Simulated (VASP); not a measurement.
Given:

```cif
data_SZn
_chemical_formula_sum 'Zn1 S1'
_space_group_name_H-M_alt 'P 1'
_space_group_IT_number 1
_cell_length_a 3.80930
_cell_length_b 3.80930
_cell_length_c 3.80930
_cell_angle_alpha 60.000
_cell_angle_beta 60.000
_cell_angle_gamma 60.000
loop_
_space_group_symop_operation_xyz
  'x, y, z'
loop_
_atom_site_label
_atom_site_type_symbol
_atom_site_fract_x
_atom_site_fract_y
_atom_site_fract_z
_atom_site_occupancy
Zn1 Zn 0.00000 0.00000 0.00000 1
S1 S 0.25000 0.25000 0.25000 1
```

These are MS2 meta-GGA, VASP's PBE PAW potentials (set 64) (plane waves; VASP 6.6.1) values and carry that method's errors. Numerical set-up: 520 eV cut-off, 9×9×9 Γ-centred mesh, Gaussian smearing of 0.050 eV, potentials Zn S.

Question: Give the energy at these volumes per atom, relative to the lowest: 18.41, 19.00, 19.59, 20.18, 20.76 Å³.

Answer: 16.9, 3.7, 0.0, 4.7, 16.9 meV/atom. A third-order Birch-Murnaghan fit gives B0 = 76.9 GPa and B0′ = 2.9.

Measured: bulk modulus 77.1 GPa (computed value off by -0.2 %), as given by Cormac Toher et al., Physical Review Materials (2017), arXiv:1611.05714; a 5.410 Å (computed value off by -0.4 %), as given by Martin Albrecht et al., Physical review. B, Condensed matter (1997), arXiv:cond-mat/9706128. The calculation is for a static lattice, while the measured bulk modulus, a hold thermal and zero-point effects, which are part of the difference.

The compound is ZnS in the zinc blende structure. It was relaxed first.
